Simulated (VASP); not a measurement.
# Lattice of YPb3 across functionals and dispersion corrections, part 2 of 3

Which functional gives the lattice of YPb3 as experiment finds it, and is a dearer one worth its cost? LASPH is on for some levels and off for others; the table marks which. The start is a cell from a database of measured crystal structures.

VASP 6.6.1, plane waves and PAW; the level of theory is named at each step.

Still holding for the runs below: This run has no spin polarisation. Its electron count is odd, so without a moment it is a metal by construction. The k-mesh is coarse for a metal.

So far. Step 2 (Relaxation with PBEsol): It ends with forces that vanish by symmetry and a pressure of 0.03 GPa. The volume lies -0.5 % from that of the database's start, which holds the thermal and zero-point expansion of its experiment. The conventional cell has a = 4.806 Å.

## (3) Relaxation with LDA

This step: LDA; plane waves and PAW (Pb_d, Y_sv) (VASP 6.6.1).

LDA, the lowest rung, knows the local density alone.

Contents of INCAR:

```
SYSTEM = YPb3
PREC = Accurate
ENCUT = 520
EDIFF = 1E-06
NELM = 100
ISMEAR = -1
SIGMA = 0.05
LREAL = .FALSE.
ALGO = Normal
GGA = CA
NBANDS = 32
LORBIT = 11
LWAVE = .FALSE.
LCHARG = .FALSE.
KPAR = 2
IBRION = 2
NSW = 60
ISIF = 3
EDIFFG = -0.01
```

Contents of POSCAR:

```
YPb3
1.0
    4.8140000000      0.0000000000      0.0000000000
    0.0000000000      4.8140000000      0.0000000000
    0.0000000000      0.0000000000      4.8140000000
Pb Y
3 1
Direct
    0.5000000000      0.5000000000      0.0000000000
    0.5000000000      0.0000000000      0.5000000000
    0.0000000000      0.5000000000      0.5000000000
    0.0000000000      0.0000000000      0.0000000000
```

Contents of KPOINTS:

```
Automatic mesh
0
Gamma
5 5 5
0 0 0
```

PAW data sets: Pb_d and Y_sv (PBE family, release 64).

On the command line:

```
$ mpirun -np 2 vasp_std
```

What it wrote:

```text
[banner, memory and clock lines left out]
running    2 mpi-ranks, on    1 nodes
 distrk:  each k-point on    1 cores,    2 groups
 distr:  one band on    1 cores,    1 groups

 POSCAR found type information on POSCAR PbY
 POSCAR found :  2 types and       4 ions
 [... a notice as in an earlier step ...]

 LDA part: xc-table for (Slater(with rela. corr.)+CA(PZ))
 , standard interpolation
 POSCAR, INCAR and KPOINTS ok, starting setup
 FFT: planning ... GRIDC
 FFT: planning ... GRID_SOFT
 FFT: planning ... GRID
 WAVECAR not read
 entering main loop
       N       E                     dE             d eps       ncg     rms          rms(c)
DAV:   1     0.593624693676E+03    0.59362E+03   -0.26042E+04   640   0.194E+03
DAV:   2     0.295406818199E+02   -0.56408E+03   -0.55634E+03   648   0.500E+02
DAV:   3    -0.195942254075E+02   -0.49135E+02   -0.48695E+02   792   0.182E+02
DAV:   4    -0.220754902199E+02   -0.24813E+01   -0.24738E+01  1072   0.393E+01
DAV:   5    -0.221424469016E+02   -0.66957E-01   -0.66953E-01   944   0.495E+00    0.192E+01
DAV:   6    -0.214502424989E+02    0.69220E+00   -0.13536E+00   752   0.729E+00    0.126E+01
DAV:   7    -0.213727212006E+02    0.77521E-01   -0.12947E+00  1024   0.703E+00    0.363E+00
DAV:   8    -0.213618288586E+02    0.10892E-01   -0.63535E-01   680   0.332E+00    0.146E+00
DAV:   9    -0.213419360938E+02    0.19893E-01   -0.16532E-01   760   0.148E+00    0.188E-01
DAV:  10    -0.213420745511E+02   -0.13846E-03   -0.75951E-03   808   0.530E-01    0.372E-01
DAV:  11    -0.213420344428E+02    0.40108E-04   -0.93317E-04   968   0.125E-01    0.602E-02
DAV:  12    -0.213420342806E+02    0.16222E-06   -0.84319E-05   832   0.338E-02    0.234E-02
DAV:  13    -0.213420337315E+02    0.54915E-06   -0.45870E-06   712   0.121E-02
   1 F= -.21342034E+02 E0= -.21337046E+02  d E =-.213420E+02
 curvature:   0.00 expect dE= 0.000E+00 dE for cont linesearch  0.000E+00
 trial: gam= 0.00000 g(F)=  0.000E+00 g(S)=  0.709E-01 ort = 0.000E+00 (trialstep = 0.100E+01)
 search vector abs. value=  0.709E-01
 bond charge predicted
       N       E                     dE             d eps       ncg     rms          rms(c)
DAV:   1    -0.228986791359E+02   -0.15566E+01   -0.46264E+01   784   0.856E+01    0.709E+00
DAV:   2    -0.215794690693E+02    0.13192E+01   -0.37551E+00   856   0.255E+01    0.280E+00
DAV:   3    -0.213499049157E+02    0.22956E+00   -0.90886E-01   976   0.109E+01    0.656E-01
DAV:   4    -0.213549893461E+02   -0.50844E-02   -0.73142E-02  1040   0.122E+00    0.843E-01
DAV:   5    -0.213590948325E+02   -0.41055E-02   -0.90542E-03   976   0.394E-01    0.276E-01
DAV:   6    -0.213603393824E+02   -0.12445E-02   -0.19529E-03  1000   0.245E-01    0.105E-01
DAV:   7    -0.213607526607E+02   -0.41328E-03   -0.53922E-04  1064   0.128E-01    0.960E-02
DAV:   8    -0.213609152504E+02   -0.16259E-03   -0.37831E-04   832   0.904E-02    0.320E-02
DAV:   9    -0.213609209032E+02   -0.56528E-05   -0.59570E-05   864   0.268E-02    0.430E-03
DAV:  10    -0.213609206860E+02    0.21719E-06   -0.76323E-07   536   0.504E-03
   2 F= -.21360921E+02 E0= -.21356442E+02  d E =-.188870E-01
 trial-energy change:   -0.018887  1 .order   -0.017276   -0.070875    0.036322
 step:   0.6808(harm=  0.6612)  dis= 0.00000  next Energy=   -21.366666 (dE=-0.246E-01)
 bond charge predicted
       N       E                     dE             d eps       ncg     rms          rms(c)
DAV:   1    -0.215190543561E+02   -0.15813E+00   -0.49458E+00   768   0.302E+01    0.221E+00
DAV:   2    -0.213916821144E+02    0.12737E+00   -0.35881E-01   880   0.747E+00    0.950E-01
DAV:   3    -0.213656809080E+02    0.26001E-01   -0.99201E-02   968   0.357E+00    0.205E-01
DAV:   4    -0.213662015367E+02   -0.52063E-03   -0.73151E-03  1040   0.427E-01    0.281E-01
DAV:   5    -0.213666084986E+02   -0.40696E-03   -0.92543E-04  1072   0.121E-01    0.109E-01
DAV:   6    -0.213667204289E+02   -0.11193E-03   -0.13017E-04   912   0.828E-02    0.456E-02
DAV:   7    -0.213667877456E+02   -0.67317E-04   -0.11824E-04  1088   0.474E-02    0.217E-02
DAV:   8    -0.213667913811E+02   -0.36355E-05   -0.18338E-05   704   0.289E-02    0.568E-03
DAV:   9    -0.213667913851E+02   -0.39508E-08   -0.10848E-06   552   0.700E-03
   3 F= -.21366791E+02 E0= -.21362197E+02  d E =-.247577E-01
 curvature:  -0.33 expect dE=-0.169E-07 dE for cont linesearch -0.169E-07
 trial: gam= 0.00000 g(F)=  0.501E-63 g(S)=  0.512E-07 ort =-0.603E-04 (trialstep = 0.936E+00)
 search vector abs. value=  0.513E-07
 reached required accuracy - stopping structural energy minimisation
```

Elapsed: 59 s, on 2 MPI ranks of Intel Xeon Platinum 8375C at 2.90GHz (Ice Lake), shared host; peak memory 0.38 GiB; 1.9 min of CPU time.

From OUTCAR (step 3):

```text
The static configuration has the point symmetry O_h .

 Found     10 irreducible k-points:

   NELECT =      53.0000    total number of electrons

 E-fermi :   7.2907

 k-point     1 :       0.0000    0.0000    0.0000
  band No.  band energies     occupation
    ...
     21       0.6332      2.00000
     22       0.6332      2.00000
     23       4.4859      2.00000
     24       4.4859      2.00000
     25       4.4859      2.00000
     26       8.8700      0.00000
     27       8.8700      0.00000
     28       8.8700      0.00000
     29       8.9132      0.00000
     30       8.9132      0.00000
    ...

 k-point     2 :       0.2000    0.0000    0.0000
  band No.  band energies     occupation
    ...
     22       0.7369      2.00000
     23       4.6250      2.00000
     24       4.6250      2.00000
     25       5.2115      2.00000
     26       7.0864      1.96693
     27       7.9436      0.00000
     28       7.9436      0.00000
     29       8.8753      0.00000
     30       9.0268      0.00000
     31      10.0929      0.00000
    ...

  Total        0.0011898      0.0011898      0.0011898      0.0000000      0.0000000     -0.0000000
  in kB        0.0176895      0.0176895      0.0176895      0.0000000      0.0000000     -0.0000000
  external PRESSURE =       0.0176895 kB  Pullay stress =       0.0000000 kB

  energy-cutoff  :      520.00
  volume of cell :      107.76
      direct lattice vectors                 reciprocal lattice vectors
     4.758681710 -0.000000000  0.000000000     0.210142233 -0.000000000 -0.000000000
     0.000000000  4.758681710  0.000000000     0.000000000  0.210142233  0.000000000
     0.000000000 -0.000000000  4.758681710    -0.000000000 -0.000000000  0.210142233

 POSITION                                       TOTAL-FORCE (eV/Angst)
 -----------------------------------------------------------------------------------
      2.37934      2.37934      0.00000        -0.000000      0.000000      0.000000
      2.37934     -0.00000      2.37934        -0.000000     -0.000000      0.000000
      0.00000      2.37934      2.37934         0.000000      0.000000      0.000000
      0.00000      0.00000      0.00000        -0.000000      0.000000      0.000000
 -----------------------------------------------------------------------------------
    total drift:                                0.000000      0.000000      0.000000

  FREE ENERGIE OF THE ION-ELECTRON SYSTEM (eV)
  ---------------------------------------------------
  free  energy   TOTEN  =       -21.3667913851 eV

  energy  without entropy=      -21.3576034171  energy(sigma->0) =      -21.36219740

 total charge
# of ion       s       p       d       f       tot
--------------------------------------------------
    1        1.343   0.921   9.808   0.000  12.071
    2        1.343   0.921   9.808   0.000  12.071
    3        1.343   0.921   9.808   0.000  12.071
    4        2.178   6.193   1.017   0.023   9.412
--------------------------------------------------
tot          6.208   8.956  30.440   0.023  45.626

[... 8 parts as in an earlier step ...]

[... 5 further parts left out ...]
```

The PAW data sets were made with PBE, though LDA sets exist; this is a small mismatch.

The steps of the relaxation:

| step | energy less that of the first step (eV) | largest force (eV/Å) | pressure (GPa) | volume (Å³) |
| --- | --- | --- | --- | --- |
| 1 | 0.0000 | 0.0000 | -2.01 | 111.56 |
| 2 | -0.0189 | 0.0000 | 1.08 | 106.01 |
| 3 | -0.0248 | 0.0000 | 0.00 | 107.76 |

| conventional cell, symmetrised | before | after | change |
| --- | --- | --- | --- |
| a (Å) | 4.814 | 4.759 | -1.1 % |
| b (Å) | 4.814 | 4.759 | -1.1 % |
| c (Å) | 4.814 | 4.759 | -1.1 % |
| volume (Å³/atom) | 27.89 | 26.94 | -3.4 % |

The relaxed structure:

```
Pb Y
1.0
     4.75868    0.00000    0.00000
     0.00000    4.75868    0.00000
     0.00000    0.00000    4.75868
Pb Y
3 1
Cartesian
  2.3793 2.3793 0.0000
  2.3793 0.0000 2.3793
  0.0000 2.3793 2.3793
  0.0000 0.0000 0.0000
```

Numbers from this step:

```
free energy (TOTEN)             : -21.37 eV
energy at zero smearing         : -21.36 eV
Fermi energy                    : 7.291 eV
pressure                        : 0.001769 GPa
SCF cycles over all ionic steps : 32
```

It ends at 26.94 Å³/atom, -3.4 % from the start, with 0.00 GPa left. The conventional cell has a = 4.759 Å.

## (4) Relaxation with PBE

This step: PBE; plane waves and PAW (Pb_d, Y_sv) (VASP 6.6.1).

PBE, the usual starting point, adds the gradient of the density.

Edit INCAR of step 3 so:

```diff
@@ -9,3 +9,3 @@
 ALGO = Normal
-GGA = CA
+GGA = PE
 NBANDS = 32
```

POSCAR is that of step 3.

KPOINTS is that of step 3.

On the command line:

```
$ mpirun -np 2 vasp_std
```

What it wrote:

```text
[banner, memory and clock lines left out]
running    2 mpi-ranks, on    1 nodes
[...]
LDA part: xc-table for (Slater+PW92), standard interpolation
 POSCAR, INCAR and KPOINTS ok, starting setup
[...]
entering main loop
       N       E                     dE             d eps       ncg     rms          rms(c)
DAV:   1     0.594419826096E+03    0.59442E+03   -0.26166E+04   640   0.195E+03
DAV:   2     0.329755803792E+02   -0.56144E+03   -0.55386E+03   648   0.502E+02
DAV:   3    -0.163268085972E+02   -0.49302E+02   -0.48864E+02   776   0.182E+02
DAV:   4    -0.188282788773E+02   -0.25015E+01   -0.24937E+01  1064   0.397E+01
[...]
DAV:  12    -0.182689636373E+02    0.32237E-06   -0.58130E-05   752   0.346E-02    0.473E-02
DAV:  13    -0.182689609326E+02    0.27047E-05   -0.14429E-05   776   0.151E-02    0.163E-02
DAV:  14    -0.182689602646E+02    0.66798E-06   -0.27102E-06   632   0.830E-03
   1 F= -.18268960E+02 E0= -.18263758E+02  d E =-.182690E+02
[...]
2 F= -.18311163E+02 E0= -.18304495E+02  d E =-.422023E-01
 trial-energy change:   -0.042202  1 .order   -0.045666   -0.141625    0.050292
 step:   0.7159(harm=  0.7379)  dis= 0.00000  next Energy=   -18.318385 (dE=-0.494E-01)
[...]
N       E                     dE             d eps       ncg     rms          rms(c)
DAV:   1    -0.185444665384E+02   -0.23330E+00   -0.71185E+00   784   0.339E+01    0.262E+00
DAV:   2    -0.183531705017E+02    0.19130E+00   -0.52431E-01   856   0.890E+00    0.111E+00
DAV:   3    -0.183164870681E+02    0.36683E-01   -0.14639E-01   960   0.422E+00    0.242E-01
DAV:   4    -0.183172786133E+02   -0.79155E-03   -0.99855E-03  1024   0.462E-01    0.311E-01
DAV:   5    -0.183178777389E+02   -0.59913E-03   -0.12765E-03  1040   0.127E-01    0.122E-01
DAV:   6    -0.183180917240E+02   -0.21399E-03   -0.21801E-04   928   0.838E-02    0.502E-02
DAV:   7    -0.183182146111E+02   -0.12289E-03   -0.20381E-04  1096   0.604E-02    0.203E-02
DAV:   8    -0.183182251653E+02   -0.10554E-04   -0.20117E-05   688   0.293E-02    0.552E-03
DAV:   9    -0.183182252135E+02   -0.48282E-07   -0.12497E-06   576   0.642E-03
   3 F= -.18318225E+02 E0= -.18312074E+02  d E =-.492649E-01
[...]
reached required accuracy - stopping structural energy minimisation
```

It took 66 s on 2 MPI ranks; peak memory 0.44 GiB.

Parts of OUTCAR (step 4):

```text
  Total        0.0053219      0.0053219      0.0053219     -0.0000000      0.0000000     -0.0000000
  in kB        0.0726428      0.0726428      0.0726428     -0.0000000      0.0000000     -0.0000000
  external PRESSURE =       0.0726428 kB  Pullay stress =       0.0000000 kB

 POSITION                                       TOTAL-FORCE (eV/Angst)
 -----------------------------------------------------------------------------------
      2.44812      2.44812     -0.00000         0.000000      0.000000      0.000000
      2.44812     -0.00000      2.44812         0.000000     -0.000000      0.000000
     -0.00000      2.44812      2.44812        -0.000000      0.000000      0.000000
      0.00000      0.00000      0.00000         0.000000      0.000000      0.000000
 -----------------------------------------------------------------------------------
    total drift:                                0.000000      0.000000      0.000000

  FREE ENERGIE OF THE ION-ELECTRON SYSTEM (eV)
  ---------------------------------------------------
  free  energy   TOTEN  =       -18.3182252135 eV

  energy  without entropy=      -18.3059237609  energy(sigma->0) =      -18.31207449

[... 2 parts as in an earlier step ...]

[... 2 further parts left out ...]
[key lines of the parts left out:]
E-fermi :   6.7510
```

Step by step:

| step | energy less that of the first step (eV) | largest force (eV/Å) | pressure (GPa) | volume (Å³) |
| --- | --- | --- | --- | --- |
| 1 | 0.0000 | 0.0000 | 2.84 | 111.56 |
| 2 | -0.0422 | 0.0000 | -0.94 | 119.74 |
| 3 | -0.0493 | 0.0000 | 0.01 | 117.38 |

| conventional cell, symmetrised | before | after | change |
| --- | --- | --- | --- |
| a (Å) | 4.814 | 4.896 | +1.7 % |
| b (Å) | 4.814 | 4.896 | +1.7 % |
| c (Å) | 4.814 | 4.896 | +1.7 % |
| volume (Å³/atom) | 27.89 | 29.34 | +5.2 % |

Final coordinates:

```xyz
4
Lattice="4.8962 0.0000 0.0000 0.0000 4.8962 0.0000 0.0000 0.0000 4.8962" Properties=species:S:1:pos:R:3 pbc="T T T"
Pb    2.4481    2.4481    0.0000
Pb    2.4481    0.0000    2.4481
Pb    0.0000    2.4481    2.4481
Y     0.0000    0.0000    0.0000
```

It ends at 29.34 Å³/atom, +5.2 % from the start, with 0.01 GPa left. The conventional cell has a = 4.896 Å.

## (5) Relaxation with r2SCAN

This step: r2SCAN; plane waves and PAW (Pb_d, Y_sv) (VASP 6.6.1).

r2SCAN adds the kinetic-energy density, costs more than a GGA and is run with LASPH.

Edit INCAR of step 4 so:

```diff
@@ -9,3 +9,4 @@
 ALGO = Normal
-GGA = PE
+METAGGA = R2SCAN
+LASPH = .TRUE.
 NBANDS = 32
```

POSCAR is that of step 4.

KPOINTS is that of step 4.

On the command line:

```
$ mpirun -np 2 vasp_std
```

What it wrote:

```text
[banner, memory and clock lines left out]
running    2 mpi-ranks, on    1 nodes
[...]
[... a notice as in an earlier step ...]

 LDA part: xc-table for (None), standard interpolation
 POSCAR, INCAR and KPOINTS ok, starting setup
[...]
entering main loop
       N       E                     dE             d eps       ncg     rms          rms(c)
DAV:   1     0.429764632713E+03    0.42976E+03   -0.26756E+04   640   0.200E+03
DAV:   2    -0.150229533747E+03   -0.57999E+03   -0.57199E+03   648   0.514E+02
DAV:   3    -0.201579314661E+03   -0.51350E+02   -0.50873E+02   784   0.189E+02
DAV:   4    -0.204520519817E+03   -0.29412E+01   -0.29262E+01  1072   0.414E+01
[...]
DAV:  13    -0.190625477683E+03   -0.45112E-05   -0.56623E-06   728   0.195E-02    0.168E-02
DAV:  14    -0.190625478710E+03   -0.10269E-05   -0.26545E-06   624   0.111E-02    0.703E-03
DAV:  15    -0.190625478693E+03    0.17502E-07   -0.26318E-07   432   0.627E-03
   1 F= -.19062548E+03 E0= -.19061849E+03  d E =-.190625E+03
[...]
2 F= -.19063924E+03 E0= -.19063178E+03  d E =-.137568E-01
 trial-energy change:   -0.013757  1 .order   -0.014427   -0.054203    0.025348
 step:   0.6702(harm=  0.6814)  dis= 0.00000  next Energy=  -190.643440 (dE=-0.180E-01)
[...]
N       E                     dE             d eps       ncg     rms          rms(c)
DAV:   1    -0.190755602728E+03   -0.11637E+00   -0.37073E+00   728   0.252E+01    0.188E+00
DAV:   2    -0.190660766249E+03    0.94836E-01   -0.26107E-01   864   0.638E+00    0.830E-01
DAV:   3    -0.190642642511E+03    0.18124E-01   -0.68327E-02   920   0.303E+00    0.142E-01
DAV:   4    -0.190642850245E+03   -0.20773E-03   -0.49867E-03   992   0.435E-01    0.193E-01
DAV:   5    -0.190643176628E+03   -0.32638E-03   -0.60583E-04  1032   0.125E-01    0.869E-02
DAV:   6    -0.190643293492E+03   -0.11686E-03   -0.13998E-04   952   0.536E-02    0.234E-02
DAV:   7    -0.190643323231E+03   -0.29739E-04   -0.41403E-05  1040   0.389E-02    0.155E-02
DAV:   8    -0.190643328596E+03   -0.53650E-05   -0.10692E-05   720   0.140E-02    0.433E-03
DAV:   9    -0.190643329231E+03   -0.63487E-06   -0.11202E-06   560   0.513E-03
   3 F= -.19064333E+03 E0= -.19063603E+03  d E =-.178505E-01
[...]
reached required accuracy - stopping structural energy minimisation
```

It took 4 min on 2 MPI ranks; peak memory 0.48 GiB; 8 min of CPU time.

Parts of OUTCAR (step 5):

```text
  Total        0.0025207      0.0025207      0.0025207      0.0000000      0.0000000      0.0000000
  in kB        0.0351467      0.0351467      0.0351467      0.0000000      0.0000000      0.0000000
  external PRESSURE =       0.0351467 kB  Pullay stress =       0.0000000 kB

 POSITION                                       TOTAL-FORCE (eV/Angst)
 -----------------------------------------------------------------------------------
      2.43081      2.43081      0.00000         0.000000     -0.000000      0.000000
      2.43081      0.00000      2.43081         0.000000      0.000000      0.000000
     -0.00000      2.43081      2.43081        -0.000000      0.000000      0.000000
      0.00000      0.00000      0.00000         0.000000     -0.000000      0.000000
 -----------------------------------------------------------------------------------
    total drift:                                0.000000      0.000000      0.000000

  FREE ENERGIE OF THE ION-ELECTRON SYSTEM (eV)
  ---------------------------------------------------
  free  energy   TOTEN  =      -190.6433292311 eV

  energy  without entropy=     -190.6287273126  energy(sigma->0) =     -190.63602827

[... 2 parts as in an earlier step ...]

[... 2 further parts left out ...]
[key lines of the parts left out:]
E-fermi :   6.9109
```

The steps of the relaxation:

| step | energy less that of the first step (eV) | largest force (eV/Å) | pressure (GPa) | volume (Å³) |
| --- | --- | --- | --- | --- |
| 1 | 0.0000 | 0.0000 | 1.76 | 111.56 |
| 2 | -0.0138 | 0.0000 | -0.79 | 116.58 |
| 3 | -0.0178 | 0.0000 | 0.00 | 114.91 |

| conventional cell, symmetrised | before | after | change |
| --- | --- | --- | --- |
| a (Å) | 4.814 | 4.862 | +1.0 % |
| b (Å) | 4.814 | 4.862 | +1.0 % |
| c (Å) | 4.814 | 4.862 | +1.0 % |
| volume (Å³/atom) | 27.89 | 28.73 | +3.0 % |

Final coordinates:

```cif
data_structure
_symmetry_space_group_name_H-M 'P 1'
_symmetry_Int_Tables_number 1
_cell_length_a 4.8616
_cell_length_b 4.8616
_cell_length_c 4.8616
_cell_angle_alpha 90.000
_cell_angle_beta 90.000
_cell_angle_gamma 90.000
_cell_volume 114.91
loop_
_atom_site_label
_atom_site_type_symbol
_atom_site_fract_x
_atom_site_fract_y
_atom_site_fract_z
_atom_site_occupancy
Pb1 Pb 0.50000 0.50000 0.00000 1
Pb2 Pb 0.50000 0.00000 0.50000 1
Pb3 Pb 0.00000 0.50000 0.50000 1
Y4 Y 0.00000 0.00000 0.00000 1
```

It ends at 28.73 Å³/atom, +3.0 % from the start, with 0.00 GPa left. The conventional cell has a = 4.862 Å.

[end of part 2 of 3]

[Lines on the potential files, build, host, timing and source positions are cut from VASP's logs without a mark.]

[Logs are printed without paths, hosts, clocks, repeated set-up lines and the standing remarks that a program may print on its own settings, such as how far it seeks lower states.]

[Hosts, paths, dates, database ids (printed as entryN), source tags and the programs' standing remarks are cut or masked in the printed files.]

[A measured line is paired with the nearest computed mode of its activity, which favours agreement.]

[In band tables of VASP the shares of atoms and orbitals are scaled to a sum of 1 inside the atoms' spheres.]
